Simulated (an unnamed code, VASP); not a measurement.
# MoSe2 in two plane-wave programs, part 3 of 3

One calculation is typed for both programs; each brings its own data sets. How far apart do they land? The cell is taken from a series of runs on this material, whose earlier steps may have relaxed, scaled, displaced or heated it; both programs get it as it stands.

VASP 6.6.1 and the unnamed code.

So far: The structure; VASP: zone-centre phonons, LDA.

### 3. The unnamed code: zone-centre phonons, LDA

Level of this step: the unnamed code beside VASP: Kohn-Sham DFT, plane waves, LDA (unnamed code).

The unnamed code runs on its PAW soft_1 files.

The same cell, functional (in two slightly different forms) and mesh now go to the unnamed code, which takes its cutoff from its data sets.

input.yaml

```yaml
crystal:
  lattice:
    - [3.2481581261, 0.0, 0.0]
    - [-1.624079063, 2.8129874527, 0.0]
    - [0.0, 0.0, 12.7421834278]
  atoms:
    - { symbol: Se, position: [0.3333333333, 0.6666666667, 0.6199373608] }
    - { symbol: Se, position: [0.6666666667, 0.3333333333, 0.1199373608] }
    - { symbol: Se, position: [0.3333333333, 0.6666666667, 0.8800626392] }
    - { symbol: Se, position: [0.6666666667, 0.3333333333, 0.3800626392] }
    - { symbol: Mo, position: [0.3333333333, 0.6666666667, 0.25] }
    - { symbol: Mo, position: [0.6666666667, 0.3333333333, 0.75] }
kpoints:
  mp_grid: { grid: [12, 12, 3] }
hamiltonian:
  xc: lda
  pseudopotentials: { kind: paw, paw: { folder: soft_1 }, xc_functional: pbe }
scf:
  occupations: { method: fixed }
output:
  eigenvalues: true
phonons:
  method: dfpt
  dielectric: true
  rigid_motions: translations
  raman: true
```

Started as:

```bash
> dft run input.yaml --threads 8 --pin off --max-ram 16384MiB --backend cpu --events-out ev --progress --plain --runs-dir out
```

Numbers of over 12 decimals in the logs are rounded to 6 here.

Output:

```text
Engine: dft, aarch64-unknown-linux-gnu
Pseudopotentials: kind: paw
Pseudopotential: Se, paw, valence charge 16, recommended cutoff 420 eV (normal), soft_1/Se.paw
Pseudopotential: Mo, paw, valence charge 14, recommended cutoff 420 eV (normal), soft_1/Mo.paw
Functional definition: SPW92
  exchange = slater_x
  correlation = pw_c
Crystal: 6 atoms, lattice volume = 116.426 Å³
Basis set: ecut = 420 eV, 2299 PW (Γ), exchange–correlation on 48×48×180 points (8 copies of the dense FFT grid, shifted against one another)
Bands: 56, of which v1, the nominal top of the filled ones, is band 46 counted from 1 (45 counted from 0)
Symmetry: 24 space group operations
k-points: 121 of 432 (irreducible under 2 space group operations, time reversal used)
Non-local potential: Se, projectors of the file, l = 0: 2, l = 1: 2, l = 2: 3, l = 3: 1
Non-local potential: Mo, projectors of the file, l = 0: 3, l = 1: 2, l = 2: 2, l = 3: 1
PAW form: soft (Blöchl's): semilocal exchange-correlation on the pseudo side does not see the compensation charge
PAW frozen core: Se, regenerated for the run's functional, and the local potential with it (the file was generated under x = pbe(κ = 0.804, μ = 0.219515), c = pbe(β = 0.066725))
PAW frozen core: Mo, regenerated for the run's functional, and the local potential with it (the file was generated under x = pbe(κ = 0.804, μ = 0.219515), c = pbe(β = 0.066725))
PAW one-centre angular grid: Se, 590 points (default); XC on 64 Gauss nodes
PAW one-centre angular grid: Mo, 590 points (default); XC on 64 Gauss nodes
Initial density: superposition of atomic densities (chi_scale 0.1, normalization cell, long waves kept (reshape's long-wave potential 0.08 eV rms))
Initial wavefunctions: pseudopotential atomic-orbital guess
Functional: x = slater, c = lda
SCF iter   1: F=—  HF=-31224.857031 eV  |F-HF|=—  |Δ(HF+E_count)|=         —  Δρ=4.40e-2  dr2=5.89e0  ethr=3.10e-3  ⟨swp⟩=4.8  Hψ=20777  notcnv=0  defer=746
preconditioner: auto → Resta (q_TF=auto, 2.623 Å⁻¹)  ε∞=6.4  [insulator: Δε(μ)=0.726 eV  Ē_g=8.922 eV  n_scr=40 (ndim 8)  ℏωp=20.6 eV  f_vac=0.012  ε∞_Penn≈6.4]
SCF iter   2: F=—  HF=-31223.697553 eV  |F-HF|=—  |Δ(HF+E_count)|=    1.16e0  Δρ=2.68e-2  dr2=1.50e0  ethr=3.10e-3  ⟨swp⟩=2.0  Hψ=9258  notcnv=0  defer=580
SCF iter   3: F=—  HF=-31223.284834 eV  |F-HF|=—  |Δ(HF+E_count)|=   4.13e-1  Δρ=1.26e-2  dr2=5.55e-1  ethr=1.63e-3  ⟨swp⟩=2.5  Hψ=9816  notcnv=0  defer=520
SCF iter   4: F=—  HF=-31223.212022 eV  |F-HF|=—  |Δ(HF+E_count)|=   7.28e-2  Δρ=3.36e-3  dr2=1.63e-2  ethr=6.04e-4  ⟨swp⟩=2.0  Hψ=8043  notcnv=0  defer=907
SCF iter   5: F=—  HF=-31223.208942 eV  |F-HF|=—  |Δ(HF+E_count)|=   3.08e-3  Δρ=7.27e-4  dr2=1.81e-3  ethr=1.77e-5  ⟨swp⟩=2.4  Hψ=11622  notcnv=0  defer=968
SCF iter   6: F=—  HF=-31223.208832 eV  |F-HF|=—  |Δ(HF+E_count)|=   1.09e-4  Δρ=2.57e-4  dr2=8.77e-5  ethr=1.97e-6  ⟨swp⟩=2.0  Hψ=12015  notcnv=0  defer=961
SCF iter   7: F=—  HF=-31223.208755 eV  |F-HF|=—  |Δ(HF+E_count)|=   7.72e-5  Δρ=1.00e-4  dr2=2.69e-5  ethr=9.54e-8  ⟨swp⟩=2.0  Hψ=11856  notcnv=0  defer=332
SCF iter   8: F=—  HF=-31223.208759 eV  |F-HF|=—  |Δ(HF+E_count)|=   3.41e-6  Δρ=3.69e-5  dr2=1.15e-6  ethr=2.92e-8  ⟨swp⟩=2.0  Hψ=8201  notcnv=0  defer=244
SCF iter   9: F=—  HF=-31223.208759 eV  |F-HF|=—  |Δ(HF+E_count)|=   8.57e-7  Δρ=6.74e-6  dr2=4.48e-8  ethr=1.25e-9  ⟨swp⟩=2.0  Hψ=8573  notcnv=0  defer=244
SCF iter  10: F=—  HF=-31223.208759 eV  |F-HF|=—  |Δ(HF+E_count)|=   3.32e-8  Δρ=2.07e-6  dr2=3.20e-9  ethr=4.87e-11  ⟨swp⟩=2.0  Hψ=8311  notcnv=0  defer=244
SCF iter  11: F=—  HF=-31223.208759 eV  |F-HF|=—  |Δ(HF+E_count)|=  6.73e-10  Δρ=5.08e-7  dr2=1.85e-10  ethr=3.48e-12  ⟨swp⟩=2.0  Hψ=8696  notcnv=0  defer=244
SCF iter  12: F=-31223.208759 eV  HF=-31223.208759 eV  |F-HF|=5.82e-11  |Δ(HF+E_count)|=  4.00e-11  Δρ=1.27e-7  dr2=4.10e-11  ethr=1.00e-12  ⟨swp⟩=13.3  Hψ=37944  notcnv=0
SCF 1 converged in 12 iterations: F = -31223.208759 eV  dr2 = 4.10e-11
  greatest PAW one-centre occupation: 1.000 electrons in one spin orbital (limit 2), on the Se atom at site 2 (counted from 0), in its partial waves of l = 2
NSCF: frozen V_eff on 4 k-points
DFPT response loops at Γ: preconditioner auto → Resta (q_TF=auto, 2.623 Å⁻¹)  ε∞=8.9 (no band partly filled); β = 1.00, the filter's whole step (`scf.mixing.beta` (0.50) is not read by the response loops at its default; to damp them type it under 1.00, their step now; it binds the ground state too); Broyden in place of MSR1
── the response to a field inside a basis, on 12×12×6 k-points: an SCF that follows is theirs, and a resumed run solves both again ──
Bands: 47, of which v1, the nominal top of the filled ones, is band 46 counted from 1 (45 counted from 0)
k-points: 126
Initial density: handed on by an earlier stage of this run
Initial wavefunctions: pseudopotential atomic-orbital guess (no wavefunctions were taken with the density)
[...]
--- Per-component energies (eV) ---
  E_band       = -1632.820189
  E_kinetic    = 1296.501713
  E_local      = -12411.646301  (includes V_loc(G=0)·N_el)
  E_nonlocal   = -1093.373918
  E_hartree    = 6242.709466
  E_xc         = -693.098198
  E_vxc        = -805.662783  (∫ρ·V_xc dr)
  E_paw        = -14383.423642  (= ΣΔE_a)
  E_vpaw       = -1104.056612  (= ΣTr[D̂ρ^β])
  E_aug_tail   = -0.001424  (compensation charges beyond the density's cutoff)
  E_ewald      = -10190.691526
[...]
k mesh reduced under 2 symmetry operations, with k and −k counted as one. Each operation leaves every solved perturbation unchanged. A smaller set is not considered because the run solves the response to a homogeneous field
  ASR residual: 2.552e-4 → 0.000e0 eV/Å²; symmetrization residual: 3.867e-5 eV/Å²
  ASR residual per site (eV/Å²): 1.15e-5 1.15e-5 1.15e-5 1.15e-5 2.55e-4 2.55e-4
  Γ frequencies (cm⁻¹): 0.00 0.00 0.00 28.61 28.61 44.65 169.47 169.47 171.23 171.23 243.32 246.39 289.26 289.26 289.50 289.50 353.16 356.67
  ε∞ (high-frequency dielectric tensor):
       16.750763    -0.000000     0.000000
        0.000000    16.750763     0.000000
        0.000000     0.000000     8.800084
  ε⁰ (static dielectric tensor: ions relaxed, cell fixed):
       17.344074    -0.000000    -0.000000
        0.000000    17.344074    -0.000000
       -0.000000    -0.000000     8.953046
  ε⁰ − ε∞ (ionic part):
        0.593311    -0.000000    -0.000000
       -0.000000     0.593311    -0.000000
       -0.000000    -0.000000     0.152962
  softest optical mode at Γ: 28.61 cm⁻¹; the repairs (sum rule, projections) moved no ω² at Γ by more than (1.77 cm⁻¹)²
  Born effective charges Z* (e; rows j = field, columns β = displacement):
    site 0:
         0.93691    0.00000   -0.00000
        -0.00000    0.93691   -0.00000
        -0.00000   -0.00000    0.58033
    site 1:
         0.93691    0.00000    0.00000
        -0.00000    0.93691    0.00000
         0.00000    0.00000    0.58033
    site 2:
         0.93691    0.00000    0.00000
        -0.00000    0.93691    0.00000
         0.00000    0.00000    0.58033
    site 3:
         0.93691    0.00000   -0.00000
        -0.00000    0.93691   -0.00000
        -0.00000   -0.00000    0.58033
    site 4:
        -1.87383   -0.00000   -0.00000
         0.00000   -1.87383   -0.00000
        -0.00000    0.00000   -1.16067
    site 5:
        -1.87383   -0.00000   -0.00000
         0.00000   -1.87383   -0.00000
        -0.00000    0.00000   -1.16067
  Z* charge neutrality: 1.988e-2 e pre-enforcement
  solved inside a basis spanned on kpoints, on 12×12×6 k-points transformed towards the longest dipole: ε∞ is read to err by 9.8e-2, Z* by 2.4e-2 e (field_mesh: kpoints solves on kpoints); Z* is corrected for what the basis lacks
  Raman tensors (in the event stream and the table raman_tensors.tsv): an entry may err by 2.6e0 Å², one of the second-order susceptibility by 4.7e-18 pm/V (basis, points and sum rule); their sum over the sites missed zero by 1.421e-14 Å² ahead of its enforcement
  optical modes at Γ without the LO–TO term, one row a degenerate level:
      ω (cm⁻¹)  modes    IR ((D/Å)²/amu)  static Raman (Å⁴/amu)  depolarisation
         28.61      2             0.0000                 7.3799           0.750
         44.65      1             0.0000                 0.0000               —
        169.47      2             0.0000                 0.0000               —
        171.23      2             0.0000                 3.1846           0.750
        243.32      1             0.0000                 0.0000               —
        246.39      1             0.0000              2263.1669           0.054
        289.26      2             0.0000               252.1784           0.750
        289.50      2             5.4286                 0.0000               —
        353.16      1             1.0414                 0.0000               —
        356.67      1             0.0000                 0.0000               —
  optical modes at Γ + LO–TO along q̂ = [1.0000, 0.0000, 0.0000]:
      ω (cm⁻¹)  modes    IR ((D/Å)²/amu)  static Raman (Å⁴/amu)  depolarisation
         28.61      2             0.0000                 7.3799           0.750
         44.65      1             0.0000                 0.0000               —
        169.47      2             0.0000                 0.0000               —
        171.23      2             0.0000                 3.1846           0.750
        243.32      1             0.0000                 0.0000               —
        246.39      1             0.0000              2263.1669           0.054
        289.26      2             0.0000               252.1784           0.750
        289.50      1             2.7143                 0.0000               —
        294.58      1             2.7143                 0.0000               —
        353.16      1             1.0414                 0.0000               —
        356.67      1             0.0000                 0.0000               —
  optical modes at Γ + LO–TO along q̂ = [0.0000, 1.0000, 0.0000]:
      ω (cm⁻¹)  modes    IR ((D/Å)²/amu)  static Raman (Å⁴/amu)  depolarisation
         28.61      2             0.0000                 7.3799           0.750
         44.65      1             0.0000                 0.0000               —
        169.47      2             0.0000                 0.0000               —
        171.23      2             0.0000                 3.1846           0.750
        243.32      1             0.0000                 0.0000               —
        246.39      1             0.0000              2263.1669           0.054
        289.26      2             0.0000               252.1784           0.750
        289.50      1             2.7143                 0.0000               —
        294.58      1             2.7143                 0.0000               —
        353.16      1             1.0414                 0.0000               —
        356.67      1             0.0000                 0.0000               —
  optical modes at Γ + LO–TO along q̂ = [0.0000, 0.0000, 1.0000]:
      ω (cm⁻¹)  modes    IR ((D/Å)²/amu)  static Raman (Å⁴/amu)  depolarisation
         28.61      2             0.0000                 7.3799           0.750
         44.65      1             0.0000                 0.0000               —
        169.47      2             0.0000                 0.0000               —
        171.23      2             0.0000                 3.1846           0.750
        243.32      1             0.0000                 0.0000               —
        246.39      1             0.0000              2263.1669           0.054
        289.26      2             0.0000               252.1784           0.750
        289.50      2             5.4286                 0.0000               —
        356.22      1             1.0414                 0.0000               —
        356.67      1             0.0000                 0.0000               —
```

Wall time 19 min (8 threads of Arm Neoverse V1, shared host); peak memory 4.2 GiB.

Reading the cycles: dr2 is the Hartree energy of the density residual (eV), the measure of convergence; HF is the Harris–Foulkes estimate of the energy, which meets the free energy F at convergence.

### 4. Differences

Known differences besides the potentials themselves: fixed occupations in the unnamed code, narrow Gaussian smearing in VASP; VASP's response is taken on the typed mesh, the unnamed code refines its own for the field response alone; the data sets hold 92 valence electrons in the unnamed code (on its PAW soft_1 files) and 52 in VASP; the cutoff is 420 eV in the unnamed code and 500 eV in VASP; VASP's log shows a relativistic correction to its local exchange, the unnamed code's none. Total energies have different zeros and are not compared.

The two programs side by side:

| quantity | unnamed code | VASP | difference |
| --- | --- | --- | --- |
| ε∞ xx | 16.75 | 16.77 | -0.08 % |
| ε∞ yy | 16.75 | 16.77 | -0.08 % |
| ε∞ zz | 8.80 | 8.83 | -0.30 % |
| Born charge of Se1 (mean of the diagonal) (e) | 0.82 | 0.83 | -0.01 |
| Born charge of Mo5 (mean of the diagonal) (e) | -1.64 | -1.65 | +0.02 |
| optical mode 1 to 2 (cm⁻¹) | 28.6 | 28.3 | +0.3 |
| optical mode 3 (cm⁻¹) | 44.6 | 45.1 | -0.4 |
| optical mode 4 to 5 (cm⁻¹) | 169.5 | 169.9 | -0.24 % |
| optical mode 6 to 7 (cm⁻¹) | 171.2 | 171.7 | -0.25 % |
| optical mode 8 (cm⁻¹) | 243.3 | 244.7 | -0.58 % |
| optical mode 9 (cm⁻¹) | 246.4 | 247.5 | -0.43 % |
| optical mode 10 to 11 (cm⁻¹) | 289.3 | 290.0 | -0.24 % |
| optical mode 12 to 13 (cm⁻¹) | 289.5 | 290.2 | -0.25 % |
| optical mode 14 (cm⁻¹) | 353.2 | 355.0 | -0.51 % |
| optical mode 15 (cm⁻¹) | 356.7 | 358.6 | -0.54 % |

Modes are paired by rising frequency, not by their patterns, so a pair may set unlike modes beside each other; they are those without the splitting of longitudinal modes.

### 5. Outcome

```json
{
  "r.m.s. difference of the optical zone-centre modes, each program's sorted by frequency (zone-centre phonons, LDA)": "0.94 cm⁻¹",
  "difference in optical mode 8 (zone-centre phonons, LDA)": "-0.6 %"
}
```

What this shows: The r.m.s. difference of the optical zone-centre modes, each program's sorted by frequency is 0.94 cm⁻¹ (zone-centre phonons, LDA). The data sets hold unlike numbers of valence electrons (92 in the unnamed code and 52 in VASP), so part of the differences may come from the potentials. Among the rows given in per cent, the largest difference of the zone-centre phonons, LDA pair is in optical mode 8, -0.6 %. Such differences can come from data sets, numerical settings and the points named under the comparisons, not from the functional's error against experiment.

[Lines on the potential files, build, host, timing and source positions are cut from VASP's logs without a mark.]

[Logs are printed without paths, hosts, clocks, repeated set-up lines and the standing remarks that a program may print on its own settings, such as how far it seeks lower states.]

[Hosts, paths, dates, database ids (printed as entryN), source tags and the programs' standing remarks are cut or masked in the printed files.]

[VASP runs that did not converge can be left out without a line of their own.]
